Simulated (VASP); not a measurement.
# Cs2AlInCl6 (Fm-3m) in VASP: notebook

One crystal, Cs2AlInCl6, is run at these levels: r2SCAN; tasks: single point.

All numbers are computed with VASP 6.6.1; they aren't measurements. Logs are shortened: lines on timing, memory, paths and dates and some standing lists are left out, and cuts for length are marked.

### 1 Starting point

The structure is cubic, space group Fm-3m (No. 225). Conventional cell: a = 10.878 Å, b = 10.878 Å, c = 10.878 Å, α = 90.00°, β = 90.00°, γ = 90.00°. Cs (site symmetry -43m) has 12 Cl at 3.86 Å as nearest neighbours. Al (site symmetry m-3m) has 6 Cl at 2.36 Å as nearest neighbours. In (site symmetry m-3m) is surrounded by 6 Cl at 3.08 Å. Around Cl (site symmetry 4mm) lie 1 Al at 2.36 Å.

The cell comes from a database or a generator and needn't be the stable form of this composition.

### 2 Single point, r2SCAN

POSCAR

```
Cs2AlInCl6
1.0
    0.0000000000      5.4390000000      5.4390000000
    5.4390000000      0.0000000000      5.4390000000
    5.4390000000      5.4390000000      0.0000000000
Cs Al In Cl
2 1 1 6
Direct
    0.7500000000      0.7500000000      0.7500000000
    0.2500000000      0.2500000000      0.2500000000
    0.0000000000      0.0000000000      0.0000000000
    0.5000000000      0.5000000000      0.5000000000
    0.7829700000      0.2170300000      0.2170300000
    0.2170300000      0.2170300000      0.7829700000
    0.2170300000      0.7829700000      0.7829700000
    0.2170300000      0.7829700000      0.2170300000
    0.7829700000      0.2170300000      0.7829700000
    0.7829700000      0.7829700000      0.2170300000
```

INCAR.step1

```
SYSTEM = Cs2AlInCl6
ALGO = Normal
EDIFF = 1E-4
ENCUT = 520
GGA = PE
ISMEAR = 0
LASPH = .True.
LCHARG = .False.
LREAL = .False.
LWAVE = .True.
NBANDS = 49
NELM = 100
PREC = Accurate
SIGMA = 0.01
```

INCAR.step2

```
SYSTEM = Cs2AlInCl6
ALGO = Normal
EDIFF = 1E-7
ENCUT = 520
ISIF = 2
ISMEAR = 0
ISTART = 1
LASPH = .True.
LCHARG = .False.
LMIXTAU = .True.
LREAL = .False.
LWAVE = .False.
METAGGA = R2SCAN
NBANDS = 49
NELM = 100
PREC = Accurate
SIGMA = 0.01
```

KPOINTS

```
k-points
0
Gamma
  3 3 3
  0 0 0
```

Potentials or basis: VASP PAW PBE potentials, release 64 (Cs_sv, Al, In_d, Cl).

On the command line:

```sh
> cat potpaw_PBE.64/Cs_sv/POTCAR potpaw_PBE.64/Al/POTCAR potpaw_PBE.64/In_d/POTCAR potpaw_PBE.64/Cl/POTCAR > POTCAR
> cp INCAR.step1 INCAR
> mpirun -np 1 vasp_std > vasp.out
> cp INCAR.step2 INCAR
> mpirun -np 1 vasp_std > vasp.out
```

OUTCAR:

```text
SYSTEM = Cs2AlInCl6
   EDIFF = 1E-7
   ENCUT = 520
   ISIF = 2
   ISMEAR = 0
   ISTART = 1
   LASPH = .True.
   LREAL = .False.
   METAGGA = R2SCAN
   NELM = 100
   PREC = Accurate

 ion  position               nearest neighbor table
   1  0.750  0.750  0.750-
   2  0.250  0.250  0.250-
   3  0.000  0.000  0.000-   5 2.36   6 2.36   7 2.36   8 2.36   9 2.36  10 2.36
   4  0.500  0.500  0.500-   5 3.08   6 3.08   7 3.08   8 3.08   9 3.08  10 3.08
   5  0.783  0.217  0.217-   3 2.36   4 3.08
   6  0.217  0.217  0.783-   3 2.36   4 3.08
   7  0.217  0.783  0.783-   3 2.36   4 3.08
   8  0.217  0.783  0.217-   3 2.36   4 3.08
   9  0.783  0.217  0.783-   3 2.36   4 3.08
  10  0.783  0.783  0.217-   3 2.36   4 3.08

  LATTYP: Found a face centered cubic cell.
 ALAT       =    10.8780000000

  Lattice vectors:

 A1 = (   0.0000000000,   5.4390000000,   5.4390000000)
 A2 = (   5.4390000000,   0.0000000000,   5.4390000000)
 A3 = (   5.4390000000,   5.4390000000,   0.0000000000)

Analysis of symmetry for initial positions (statically):
=====================================================================
 Subroutine PRICEL returns:
 Original cell was already a primitive cell.

 Routine SETGRP: Setting up the symmetry group for a
 face centered cubic supercell.

 Subroutine GETGRP returns: Found 48 space group operations
 (whereof 48 operations were pure point group operations)
 out of a pool of 48 trial point group operations.

The static configuration has the point symmetry O_h .

Analysis of symmetry for dynamics (positions and initial velocities):
=====================================================================
 Subroutine PRICEL returns:
 Original cell was already a primitive cell.

 Routine SETGRP: Setting up the symmetry group for a
 face centered cubic supercell.

 Subroutine GETGRP returns: Found 48 space group operations
 (whereof 48 operations were pure point group operations)
 out of a pool of 48 trial point group operations.

The dynamic configuration has the point symmetry O_h .

 Subroutine INISYM returns: Found 48 space group operations
 (whereof 48 operations are pure point group operations),
 and found     1 'primitive' translations

----------------------------------------------------------------------------------------

                                     Primitive cell

  volume of cell :     321.8008

  direct lattice vectors                    reciprocal lattice vectors
     0.000000000  5.439000000  5.439000000    -0.091928663  0.091928663  0.091928663
     5.439000000  0.000000000  5.439000000     0.091928663 -0.091928663  0.091928663
     5.439000000  5.439000000  0.000000000     0.091928663  0.091928663 -0.091928663

  length of vectors
     7.691907566  7.691907566  7.691907566     0.159225116  0.159225116  0.159225116

  position of ions in fractional coordinates (direct lattice)
     0.750000000  0.750000000  0.750000000
     0.250000000  0.250000000  0.250000000
     0.000000000  0.000000000  0.000000000
     0.500000000  0.500000000  0.500000000
     0.782970000  0.217030000  0.217030000
     0.217030000  0.217030000  0.782970000
     0.217030000  0.782970000  0.782970000
     0.217030000  0.782970000  0.217030000
     0.782970000  0.217030000  0.782970000
     0.782970000  0.782970000  0.217030000

  ion indices of the primitive-cell ions
   primitive index   ion index
                 1           1
                 2           2
                 3           3
                 4           4
                 5           5
                 6           6
                 7           7
                 8           8
                 9           9
                10          10

----------------------------------------------------------------------------------------

 KPOINTS: k-points

Automatic generation of k-mesh.
 Grid dimensions read from file:
 generate k-points for:    3    3    3

 Generating k-lattice:

  Cartesian coordinates                     Fractional coordinates (reciprocal lattice)
    -0.030642888  0.030642888  0.030642888     0.333333333  0.000000000  0.000000000
     0.030642888 -0.030642888  0.030642888     0.000000000  0.333333333  0.000000000
     0.030642888  0.030642888 -0.030642888     0.000000000  0.000000000  0.333333333

  Length of vectors
     0.053075039  0.053075039  0.053075039

  Shift w.r.t. Gamma in fractional coordinates (k-lattice)
     0.000000000  0.000000000  0.000000000

 Subroutine IBZKPT returns following result:
 ===========================================

 Found      4 irreducible k-points:

 Following reciprocal coordinates:
            Coordinates               Weight
  0.000000  0.000000  0.000000      1.000000
  0.333333  0.000000  0.000000      8.000000
  0.333333  0.333333  0.000000      6.000000
 -0.333333  0.333333  0.000000     12.000000
   k-points           NKPTS =      4   k-points in BZ     NKDIM =      4   number of bands    NBANDS=     49
   number of dos      NEDOS =    301   number of ions     NIONS =     10
   total plane-waves  NPLWV = 216000
   dimension x,y,z NGX =    60 NGY =   60 NGZ =   60
   dimension x,y,z NGXF=   120 NGYF=  120 NGZF=  120
   ions per type =               2   1   1   6
   NGX,Y,Z   is equivalent  to a cutoff of  12.97, 12.97, 12.97 a.u.
   NGXF,Y,Z  is equivalent  to a cutoff of  25.94, 25.94, 25.94 a.u.
 SYSTEM =  Cs2AlInCl6
   PREC   = accura    normal or accurate (medium, high low for compatibility)
   ISTART =      1    job   : 0-new  1-cont  2-samecut
   ICHARG =      0    charge: 1-file 2-atom 10-const
   ISPIN  =      1    spin polarized calculation?
   LNONCOLLINEAR =      F non collinear calculations
   LSORBIT =      F    spin-orbit coupling
   LASPH  =      T    aspherical Exc in radial PAW
   ENCUT  =  520.0 eV  38.22 Ry    6.18 a.u.  14.30 14.30 14.30*2*pi/ulx,y,z
   NELM   =    100;   NELMIN=  2; NELMDL=  0     # of ELM steps
   EDIFF  = 0.1E-06   stopping-criterion for ELM
   LREAL  =      F    real-space projection
   EDIFFG = 0.1E-05   stopping-criterion for IOM
   NSW    =      0    number of steps for IOM
   IBRION =     -1    ionic relax: 0-MD 1-quasi-New 2-CG
   NFREE  =      0    steps in history (QN), initial steepest desc. (CG)
   ISIF   =      2    stress and relaxation
   ISYM   =      2    0-nonsym 1-usesym 2-fastsym
   POTIM  = 0.5000    time-step for ionic-motion
   TEBEG  =    0.0;   TEEND  =   0.0 temperature during run
   PSTRESS=    0.0 pullay stress
   NELECT =      76.0000    total number of electrons
   NUPDOWN=      -1.0000    fix difference up-down
   EMIN   =  10.00;   EMAX   =-10.00  energy-range for DOS
   EFERMI =   0.00;   METHOD = LEGACY
   ISMEAR =     0;   SIGMA  =   0.01  broadening in eV -4-tet -1-fermi 0-gaus
   EFERMI_NEDOS =   21; number of points for ismear=-14 and -15
   IALGO  =     38    algorithm
   IMIX   =      4    mixing-type and parameters
     AMIX     =   0.40;   BMIX     =  1.00
     AMIX_MAG =   1.60;   BMIX_MAG =  1.00
  volume/ion in A,a.u.               =      32.18       217.16
  Fermi-wavevector in a.u.,A,eV,Ry     =   1.011930  1.912270 13.932387  1.024002
  Thomas-Fermi vector in A             =   2.145009
   LORBIT       =      0    0 simple, 1 ext, 2 COOP (PROOUT), +10 PAW based schemes
   METAGGA = R2SCAN    functional components
   LHFCALC =     F    Hartree Fock is set to
   AEXX    =    0.0000 exact exchange contribution
   IVDW    =     0    specifies the selected vdW correction
   LEPSILON=     F    determine dielectric tensor
   LRPA    =     F    only Hartree local field effects (RPA)
 non-spin polarized calculation
 Gauss-broadening in eV      SIGMA  =   0.01
  energy-cutoff  :      520.00
  volume of cell :      321.80
 maximum number of plane-waves:      8682
 NGX is ok and might be reduce to    60
   NGX = 29   NGY = 29   NGZ = 29

 number of electron      76.0000000 magnetization

 Free energy of the ion-electron system (eV)
  ---------------------------------------------------
  ext. energy  EPLUGINS =         0.00000000
  ---------------------------------------------------
  free energy    TOTEN  =      -134.12687465 eV

  energy without entropy =     -134.12687465  energy(sigma->0) =     -134.12687465

 E-fermi :   0.6303     XC(G=0):  -8.3358

 val. band max:        0.5262700142   @ k =  -0.3333   0.3333   0.0000
 cond. band min:       4.2059653513   @ k =   0.3333   0.0000   0.0000
 fundamental gap:      3.6796953371
 Fermi energy:         0.6302776147

 k-point     1 :       0.0000    0.0000    0.0000
  band No.  band energies     occupation
      1     -20.2455      2.00000
      2     -20.2354      2.00000
      3     -14.6933      2.00000
      4     -14.0390      2.00000
      5     -14.0390      2.00000
      6     -14.0390      2.00000
[... 41 lines left out ...]
     48       7.2273      0.00000
     49       7.6164      0.00000

 k-point     2 :       0.3333    0.0000    0.0000
  band No.  band energies     occupation
      1     -20.2425      2.00000
      2     -20.2375      2.00000
      3     -14.6709      2.00000
      4     -14.0810      2.00000
      5     -14.0574      2.00000
      6     -14.0574      2.00000
[... 41 lines left out ...]
     48       7.7672      0.00000
     49       8.0411      0.00000

 k-point     3 :       0.3333    0.3333    0.0000
  band No.  band energies     occupation
      1     -20.2424      2.00000
      2     -20.2374      2.00000
      3     -14.6753      2.00000
      4     -14.0648      2.00000
      5     -14.0443      2.00000
      6     -14.0443      2.00000
[... 41 lines left out ...]
     48       8.0889      0.00000
     49       8.1344      0.00000

 k-point     4 :      -0.3333    0.3333    0.0000
  band No.  band energies     occupation
      1     -20.2397      2.00000
      2     -20.2397      2.00000
      3     -14.6671      2.00000
      4     -14.0781      2.00000
      5     -14.0598      2.00000
      6     -14.0430      2.00000
[... 41 lines left out ...]
     48       8.0375      0.00000
     49       8.0562      0.00000

------------------------ aborting loop because EDIFF is reached ----------------------------------------

  FORCE on cell =-STRESS in cart. coord.  units (eV):
  Direction    XX          YY          ZZ          XY          YZ          ZX
  --------------------------------------------------------------------------------------
  -------------------------------------------------------------------------------------
  Total       -2.1525619     -2.1525619     -2.1525619     -0.0000000      0.0000000      0.0000000
  in kB      -10.7171436    -10.7171436    -10.7171436     -0.0000000      0.0000000      0.0000000
  external PRESSURE =     -10.7171436 kB  Pullay stress =       0.0000000 kB

 VOLUME and BASIS-vectors are now :
 -----------------------------------------------------------------------------
  energy-cutoff  :      520.00
  volume of cell :      321.80
      direct lattice vectors                 reciprocal lattice vectors
     0.000000000  5.439000000  5.439000000    -0.091928663  0.091928663  0.091928663
     5.439000000  0.000000000  5.439000000     0.091928663 -0.091928663  0.091928663
     5.439000000  5.439000000  0.000000000     0.091928663  0.091928663 -0.091928663

 POSITION                                       TOTAL-FORCE (eV/Angst)
 -----------------------------------------------------------------------------------
      8.15850      8.15850      8.15850        -0.000000     -0.000000     -0.000000
      2.71950      2.71950      2.71950        -0.000000     -0.000000     -0.000000
      0.00000      0.00000      0.00000        -0.000000     -0.000000     -0.000000
      5.43900      5.43900      5.43900        -0.000000     -0.000000     -0.000000
      2.36085      5.43900      5.43900        -0.104800     -0.000000     -0.000000
      5.43900      5.43900      2.36085        -0.000000     -0.000000     -0.104800
      8.51715      5.43900      5.43900         0.104800     -0.000000     -0.000000
      5.43900      2.36085      5.43900        -0.000000     -0.104800     -0.000000
      5.43900      8.51715      5.43900        -0.000000      0.104800     -0.000000
      5.43900      5.43900      8.51715        -0.000000     -0.000000      0.104800
 -----------------------------------------------------------------------------------
    total drift:                                0.000000      0.000000      0.000000

  FREE ENERGIE OF THE ION-ELECTRON SYSTEM (eV)
  ---------------------------------------------------
  free  energy   TOTEN  =      -134.1268746531 eV

  energy  without entropy=     -134.1268746531  energy(sigma->0) =     -134.12687465
```

It took 6.1 min on 1 thread of Intel Xeon Platinum 8488C (Sapphire Rapids), shared host; peak memory 0.58 GiB.

Results:

* Free energy: -134.1269 eV
* Pressure: -1.1 GPa
* Largest force: 0.105 eV/Å
* Band gap on the k mesh: 3.68 eV, indirect (least direct gap 4.03 eV)

Forces on the atoms (eV/Å):
```
Cs   0.000  0.000  0.000
Cs   0.000  0.000  0.000
Al   0.000  0.000  0.000
In   0.000  0.000  0.000
Cl  -0.105  0.000  0.000
Cl   0.000  0.000 -0.105
Cl   0.105  0.000  0.000
Cl   0.000 -0.105  0.000
Cl   0.000  0.105  0.000
Cl   0.000  0.000  0.105
```

Caveat: the PAW data sets were made with another functional, which shifts forces and pressure a little; spin-orbit coupling is left out, which moves the levels of the heavy elements; an odd mesh through Γ misses points on the zone boundary, where band edges often lie.

(Continued in part 2 of 2.)
